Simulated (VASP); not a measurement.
# Si12ClO23 (a cell with a defect) in VASP: single point with HSE06

Aim: the single point of Si12ClO23 (a cell with a defect) with HSE06.

Program: VASP 6.6.1. These are calculated values, not measurements. Logs are shortened: lines on timing, memory, paths and dates and some standing lists are left out, and cuts for length are marked.

## (1) The cell of the first run

The cell holds a defect, 36 atoms: a = 7.453 Å, b = 7.453 Å, c = 10.037 Å, α = 70.32°, β = 70.32°, γ = 71.35°.

## (2) Single point, HSE06

POSCAR

```
Si12ClO23
1.0
   -2.5092379009      4.3461275326      5.5095130445
    5.0184758018      0.0000000000      5.5095130445
    5.0184758018      8.6922550652      0.0000000000
Si O Cl
12 23 1
Direct
    0.4093149684      0.9217499646      0.0379491881
    0.8995476310      0.4420581648      0.2723436126
    0.0029884091      0.0116162314      0.2581514510
    0.4899874042      0.4938409503      0.0153508306
    0.0493073254      0.5997402574      0.4485287710
    0.5989011675      0.0641650252      0.2026982583
    0.4100863640      0.9274022943      0.5386215611
    0.8937490948      0.4341057738      0.7845341744
    0.0070561766     -0.0029056841      0.7621105230
    0.5389250537      0.4951771896      0.5285385852
    0.0918388153      0.5759078790      0.9462555899
    0.6079364545      0.0600022400      0.7090460300
    0.0480707922      0.5116184087      0.3233268799
    0.5717676296      0.9615997047      0.0935280226
    0.0644200811      0.8232575239      0.3938435364
    0.5572485627      0.3018494822      0.1419264365
    0.1888509016      0.0255510390      0.1173252566
    0.6825803872      0.5346308578      0.3670915753
    0.8222335132      0.9787684401      0.2208497593
    0.4268942285      0.6874994422      0.0763435338
    0.9364452514      0.2058629436      0.3188620349
    0.4466620290      0.0079697786      0.3629575642
    0.9214109199      0.5321249863      0.0992764668
    0.0552822273      0.4938027301      0.8277208602
    0.5659701707      0.9835836776      0.5905937922
    0.0788913231      0.8107179733      0.8893142589
    0.5999857709      0.2981456291      0.6475488011
    0.1851039230      0.0190430932      0.6134440172
    0.6711577255      0.5179838707      0.8687780403
    0.3071125274      0.4663741653      0.9752514843
    0.8275943464      0.9558253563      0.7269576762
    0.4403775521      0.6866493575      0.5874174621
    0.9392531009      0.1982731288      0.8140012306
    0.4431967890      0.0208367044      0.8623658893
    0.9062142416      0.5383503006      0.6075826697
    0.3270628461      0.4068329718      0.4748280558
```

INCAR.step1

```
ALGO = Normal
EDIFF = 1E-5
ENCUT = 520
GGA = PE
ISIF = 2
ISMEAR = 0
LASPH = T
LCHARG = F
LREAL = Auto
LUSENCCL = F
LWAVE = T
NBANDS = 120
NELECT = 192.0
NELM = 100
PREC = Accurate
SIGMA = 0.01
```

INCAR.step2

```
ALGO = Normal
EDIFF = 1E-7
ENCUT = 520
GGA = PE
HFSCREEN = 0.2079
ISIF = 2
ISMEAR = 0
ISTART = 1
LASPH = T
LCHARG = F
LHFCALC = T
LREAL = Auto
LUSENCCL = F
LWAVE = F
NBANDS = 120
NELECT = 192.0
NELM = 100
PREC = Accurate
PRECFOCK = Fast
SIGMA = 0.01
```

KPOINTS

```
k-points
0
Gamma
  1 1 1
```

Potentials or basis: VASP PAW PBE potentials, release 64 (Si, O, Cl).

Run with:

```bash
> cat potpaw_PBE.64/Si/POTCAR potpaw_PBE.64/O/POTCAR potpaw_PBE.64/Cl/POTCAR > POTCAR
> cp INCAR.step1 INCAR
> mpirun -np 1 vasp_gam > vasp.out
> cp INCAR.step2 INCAR
> mpirun -np 1 vasp_gam > vasp.out
```

OUTCAR:

```text
EDIFF = 1E-7
   ENCUT = 520
   GGA = PE
   HFSCREEN = 0.2079
   ISIF = 2
   ISMEAR = 0
   ISTART = 1
   LASPH = T
   LHFCALC = T
   LREAL = Auto
   NELECT = 192.0
   NELM = 100
   PREC = Accurate
   PRECFOCK = Fast

 ion  position               nearest neighbor table
   1  0.409  0.922  0.038-  20 1.63  17 1.63  34 1.63  14 1.63  12 3.09   6 3.09   3 3.11   4 3.12

   2  0.900  0.442  0.272-  23 1.61  21 1.62  13 1.64  18 1.64  11 3.05   5 3.05  10 3.06   3 3.09

   3  0.003  0.012  0.258-  17 1.61  19 1.62  21 1.63  15 1.66   5 3.00   2 3.09   1 3.11   6 3.12

   4  0.490  0.494  0.015-  20 1.63  16 1.63  29 1.63  30 1.63  11 3.10   1 3.12   6 3.12   8 3.12

   5  0.049  0.600  0.449-  15 1.60  35 1.60  13 1.61  36 2.15   3 3.00   2 3.05   8 3.12
   6  0.599  0.064  0.203-  14 1.62  16 1.63  19 1.63  22 1.63   1 3.09   4 3.12   3 3.12   7 3.13

   7  0.410  0.927  0.539-  28 1.61  22 1.62  25 1.63  32 1.65  10 3.08   9 3.09   6 3.13  12 3.14

   8  0.894  0.434  0.785-  29 1.61  33 1.62  24 1.63  35 1.67  11 3.11   5 3.12   4 3.12
   9  0.007  0.997  0.762-  26 1.62  33 1.62  28 1.63  31 1.63  11 3.05  12 3.06   7 3.09
  10  0.539  0.495  0.529-  32 1.59  27 1.60  18 1.60  36 2.17   2 3.06   7 3.08  12 3.11
  11  0.092  0.576  0.946-  30 1.63  26 1.63  24 1.64  23 1.64   9 3.05   2 3.05   4 3.10   8 3.11

  12  0.608  0.060  0.709-  31 1.61  34 1.62  25 1.63  27 1.66   9 3.06   1 3.09  10 3.11   7 3.14

  13  0.048  0.512  0.323-   5 1.61   2 1.64
  14  0.572  0.962  0.094-   6 1.62   1 1.63
  15  0.064  0.823  0.394-   5 1.60   3 1.66
  16  0.557  0.302  0.142-   6 1.63   4 1.63
  17  0.189  0.026  0.117-   3 1.61   1 1.63
  18  0.683  0.535  0.367-  10 1.60   2 1.64
[... 16 lines left out ...]
  35  0.906  0.538  0.608-   5 1.60   8 1.67
  36  0.327  0.407  0.475-   5 2.15  10 2.17

  LATTYP: Found a base centered monoclinic cell.
 ALAT       =    12.1080153338
 B/A-ratio  =     0.7178926377
 C/A-ratio  =     0.8289510152
 COS(beta)  =    -0.4144755076

  Lattice vectors:

 A1 = (   2.5092379009,  -4.3461275326,  -5.5095130445)
 A2 = (  -5.0184758018,   0.0000000000,  -5.5095130445)
 A3 = (   5.0184758018,   8.6922550652,   0.0000000000)

Analysis of symmetry for initial positions (statically):
=====================================================================
 Subroutine PRICEL returns:
 Original cell was already a primitive cell.

 Routine SETGRP: Setting up the symmetry group for a
 base centered monoclinic supercell.

 Subroutine GETGRP returns: Found  1 space group operations
 (whereof  1 operations were pure point group operations)
 out of a pool of  4 trial point group operations.

The static configuration has the point symmetry C_1 .

Analysis of symmetry for dynamics (positions and initial velocities):
=====================================================================
 Subroutine PRICEL returns:
 Original cell was already a primitive cell.

 Routine SETGRP: Setting up the symmetry group for a
 base centered monoclinic supercell.

 Subroutine GETGRP returns: Found  1 space group operations
 (whereof  1 operations were pure point group operations)
 out of a pool of  4 trial point group operations.

The dynamic configuration has the point symmetry C_1 .

 Subroutine INISYM returns: Found  1 space group operations
 (whereof  1 operations are pure point group operations),
 and found     1 'primitive' translations

----------------------------------------------------------------------------------------

                                     Primitive cell

  volume of cell :     480.6705

  direct lattice vectors                    reciprocal lattice vectors
    -2.509237901  4.346127533  5.509513045    -0.099631844  0.057522472  0.090752122
     5.018475802  0.000000000  5.509513045     0.099631844 -0.057522472  0.090752122
     5.018475802  8.692255065  0.000000000     0.049815922  0.086283708 -0.045376061

  length of vectors
     7.452505173  7.452505173 10.036951604     0.146530839  0.146530839  0.109478269

  position of ions in fractional coordinates (direct lattice)
     0.409314968  0.921749965  0.037949188
     0.899547631  0.442058165  0.272343613
     0.002988409  0.011616231  0.258151451
     0.489987404  0.493840950  0.015350831
     0.049307325  0.599740257  0.448528771
     0.598901168  0.064165025  0.202698258
[... 28 lines left out ...]
     0.906214242  0.538350301  0.607582670
     0.327062846  0.406832972  0.474828056

  ion indices of the primitive-cell ions
   primitive index   ion index
                 1           1
                 2           2
                 3           3
                 4           4
                 5           5
                 6           6
[... 28 lines left out ...]
                35          35
                36          36

----------------------------------------------------------------------------------------

 KPOINTS: k-points

Automatic generation of k-mesh.
 Grid dimensions read from file:
 generate k-points for:    1    1    1

 Generating k-lattice:

  Cartesian coordinates                     Fractional coordinates (reciprocal lattice)
    -0.099631844  0.057522472  0.090752122     1.000000000  0.000000000  0.000000000
     0.099631844 -0.057522472  0.090752122     0.000000000  1.000000000  0.000000000
     0.049815922  0.086283708 -0.045376061     0.000000000  0.000000000  1.000000000

  Length of vectors
     0.146530839  0.146530839  0.109478269

  Shift w.r.t. Gamma in fractional coordinates (k-lattice)
     0.000000000  0.000000000  0.000000000

 Subroutine IBZKPT returns following result:
 ===========================================

 Found      1 irreducible k-points:

 Following reciprocal coordinates:
            Coordinates               Weight
  0.000000  0.000000  0.000000      1.000000
   k-points           NKPTS =      1   k-points in BZ     NKDIM =      1   number of bands    NBANDS=    120
   number of dos      NEDOS =    301   number of ions     NIONS =     36
   total plane-waves  NPLWV = 250880
   dimension x,y,z NGX =    56 NGY =   56 NGZ =   80
   dimension x,y,z NGXF=   112 NGYF=  112 NGZF=  160
   ions per type =              12  23   1
   NGX,Y,Z   is equivalent  to a cutoff of  12.49, 12.49, 13.25 a.u.
   NGXF,Y,Z  is equivalent  to a cutoff of  24.98, 24.98, 26.50 a.u.
 SYSTEM =  unknown system
   PREC   = accura    normal or accurate (medium, high low for compatibility)
   ISTART =      1    job   : 0-new  1-cont  2-samecut
   ICHARG =      0    charge: 1-file 2-atom 10-const
   ISPIN  =      1    spin polarized calculation?
   LNONCOLLINEAR =      F non collinear calculations
   LSORBIT =      F    spin-orbit coupling
   LASPH  =      T    aspherical Exc in radial PAW
   ENCUT  =  520.0 eV  38.22 Ry    6.18 a.u.  13.86 13.86 18.66*2*pi/ulx,y,z
   NELM   =    100;   NELMIN=  2; NELMDL=  0     # of ELM steps
   EDIFF  = 0.1E-06   stopping-criterion for ELM
   LREAL  =      T    real-space projection
   EDIFFG = 0.1E-05   stopping-criterion for IOM
   NSW    =      0    number of steps for IOM
   IBRION =     -1    ionic relax: 0-MD 1-quasi-New 2-CG
   NFREE  =      0    steps in history (QN), initial steepest desc. (CG)
   ISIF   =      2    stress and relaxation
   ISYM   =      3    0-nonsym 1-usesym 2-fastsym
   POTIM  = 0.5000    time-step for ionic-motion
   TEBEG  =    0.0;   TEEND  =   0.0 temperature during run
   PSTRESS=    0.0 pullay stress
   NELECT =     192.0000    total number of electrons
   NUPDOWN=      -1.0000    fix difference up-down
   EMIN   =  10.00;   EMAX   =-10.00  energy-range for DOS
   EFERMI =   0.00;   METHOD = LEGACY
   ISMEAR =     0;   SIGMA  =   0.01  broadening in eV -4-tet -1-fermi 0-gaus
   EFERMI_NEDOS =   21; number of points for ismear=-14 and -15
   IALGO  =     38    algorithm
   IMIX   =      1    mixing-type and parameters
     AMIX     =   0.40;   BMIX     =  1.00
     AMIX_MAG =   1.60;   BMIX_MAG =  1.00
  volume/ion in A,a.u.               =      13.35        90.10
  Fermi-wavevector in a.u.,A,eV,Ry     =   1.205663  2.278373 19.777758  1.453624
  Thomas-Fermi vector in A             =   2.341353
   LORBIT       =      0    0 simple, 1 ext, 2 COOP (PROOUT), +10 PAW based schemes
   GGA     = PE    functional components
   LHFCALC =     T    Hartree Fock is set to
   PRECFOCK=fast      Normal, Fast or Accurate (Low or Medium for compatibility)
   ENCUT4O =  -1.0   cutoff for four orbital integrals eV
   NKREDX  =     1    reduce k-point grid by
   NKREDY  =     1    reduce k-point grid by
   NKREDZ  =     1    reduce k-point grid by
   AEXX    =    0.2500 exact exchange contribution
   HFSCREEN=    0.2079 screening length (either q_TF or 0.3 A-1)
   HFSCREENC=   0.2079 screening length for correlation (either q_TF or 0.3 A-1)
   ENCUTFOCK=  -1.0 apply spherical cutoff to Coloumb kernel
   IVDW    =     0    specifies the selected vdW correction
   LEPSILON=     F    determine dielectric tensor
   LRPA    =     F    only Hartree local field effects (RPA)
 non-spin polarized calculation
 Gauss-broadening in eV      SIGMA  =   0.01
  energy-cutoff  :      520.00
  volume of cell :      480.67
 maximum number of plane-waves:      6470
 NGX is ok and might be reduce to    54
  NGX = 28; NGY = 28; NGZ = 40

 number of electron     191.9999978 magnetization

 Free energy of the ion-electron system (eV)
  ---------------------------------------------------
  ext. energy  EPLUGINS =         0.00000000
  ---------------------------------------------------
  free energy    TOTEN  =      -345.09135002 eV

  energy without entropy =     -345.09135002  energy(sigma->0) =     -345.09135002

 E-fermi :  -0.4035     XC(G=0):  -7.4408

 val. band max:       -0.4604298796   @ k =   0.0000   0.0000   0.0000
 cond. band min:       6.8762747097   @ k =   0.0000   0.0000   0.0000
 fundamental gap:      7.3367045893
 Fermi energy:        -0.4034931854

 k-point     1 :       0.0000    0.0000    0.0000
  band No.  band energies     occupation
      1     -21.3342      2.00000
      2     -20.9135      2.00000
      3     -20.7220      2.00000
      4     -20.5844      2.00000
      5     -20.4148      2.00000
      6     -20.2928      2.00000
[... 100 lines left out ...]
    107      10.6057      0.00000
    108      10.7534      0.00000
 [bands above 108 left out]

------------------------ aborting loop because EDIFF is reached ----------------------------------------

  FORCE on cell =-STRESS in cart. coord.  units (eV):
  Direction    XX          YY          ZZ          XY          YZ          ZX
  --------------------------------------------------------------------------------------
  -------------------------------------------------------------------------------------
  Total      -22.2339075    -22.0977259    -22.2006434     -2.5173980      1.1893916     -3.1198687
  in kB      -74.1103509    -73.6564285    -73.9994744     -8.3910238      3.9644958    -10.3991869
  external PRESSURE =     -73.9220846 kB  Pullay stress =       0.0000000 kB

 VOLUME and BASIS-vectors are now :
 -----------------------------------------------------------------------------
  energy-cutoff  :      520.00
  volume of cell :      480.67
      direct lattice vectors                 reciprocal lattice vectors
    -2.509237901  4.346127533  5.509513045    -0.099631844  0.057522472  0.090752122
     5.018475802  0.000000000  5.509513045     0.099631844 -0.057522472  0.090752122
     5.018475802  8.692255065  0.000000000     0.049815922  0.086283708 -0.045376061

 POSITION                                       TOTAL-FORCE (eV/Angst)
 -----------------------------------------------------------------------------------
      3.78916      2.10880      7.33352         0.020276     -0.040932     -0.010513
      1.32803      6.27683      7.39159         0.034567     -0.019333      0.022640
      1.34632      2.25691      0.08046         0.015705      0.033371      0.014088
      1.32587      2.26298      5.42042         0.013194      0.008356      0.004777
      5.13699      4.11302      3.57594         0.036505     -0.051992     -0.019086
     -0.16354      4.36481      3.65317        -0.027618      0.022215     -0.009678
[... 28 lines left out ...]
      3.47693      9.21979      7.95885        -0.225851      0.166441      0.205551
      3.60392      5.54878      4.04341         0.198533     -0.003097      0.130474
 -----------------------------------------------------------------------------------
    total drift:                                0.003948     -0.006248      0.004096

  FREE ENERGIE OF THE ION-ELECTRON SYSTEM (eV)
  ---------------------------------------------------
  free  energy   TOTEN  =      -345.0913500206 eV

  energy  without entropy=     -345.0913500206  energy(sigma->0) =     -345.09135002
```

Wall time 3.9 min (1 × NVIDIA H100 80GB with 1 thread of AMD EPYC 7R13 (Zen 3), shared host); peak memory 1.4 GiB.

What came out:

```
Free energy   : -345.0914 eV
Largest force : 0.465 eV/Å
```

Forces on the atoms (eV/Å):
```
Si   0.020 -0.041 -0.011
Si   0.035 -0.019  0.023
Si   0.016  0.033  0.014
Si   0.013  0.008  0.005
Si   0.037 -0.052 -0.019
Si  -0.028  0.022 -0.010
Si   0.010 -0.035 -0.037
Si   0.014 -0.047 -0.024
Si   0.006  0.012  0.006
Si   0.041  0.080  0.069
Si   0.001  0.022  0.000
Si  -0.015  0.020  0.018
O    0.336  0.048 -0.234
O    0.338 -0.058 -0.131
O   -0.201 -0.322 -0.267
O   -0.196 -0.224 -0.139
O   -0.096  0.267 -0.167
O   -0.121  0.379 -0.149
O    0.276  0.035  0.139
O   -0.136 -0.241  0.159
O   -0.106 -0.306  0.144
O   -0.132  0.234  0.171
O   -0.194  0.303  0.169
O    0.286  0.010 -0.186
O    0.268  0.002 -0.165
O   -0.178 -0.311 -0.192
O   -0.123 -0.333 -0.129
O   -0.106  0.317 -0.095
O   -0.112  0.274 -0.117
O    0.289 -0.006  0.188
O    0.328 -0.001  0.185
O   -0.235 -0.243  0.187
O   -0.091 -0.239  0.112
O   -0.213  0.249  0.146
O   -0.226  0.166  0.206
Cl   0.199 -0.003  0.130
```

Levels at points of the mesh, in eV from the Fermi level:
| k point | band 94 | band 95 | band 96 | band 97 | band 98 | band 99 |
| --- | --- | --- | --- | --- | --- | --- |
| (0.00, 0.00, 0.00) | -0.18 | -0.11 | -0.06 | 7.28 | 8.59 | 8.70 |

Caveat: the k points lie up to 0.92 Å⁻¹ apart; the cell carries a net charge on a neutralising background, which shifts energy and pressure; the cell is charged against a uniform background, so pressure and absolute levels hang on convention; the PAW data sets were made with another functional, which shifts forces and pressure a little.
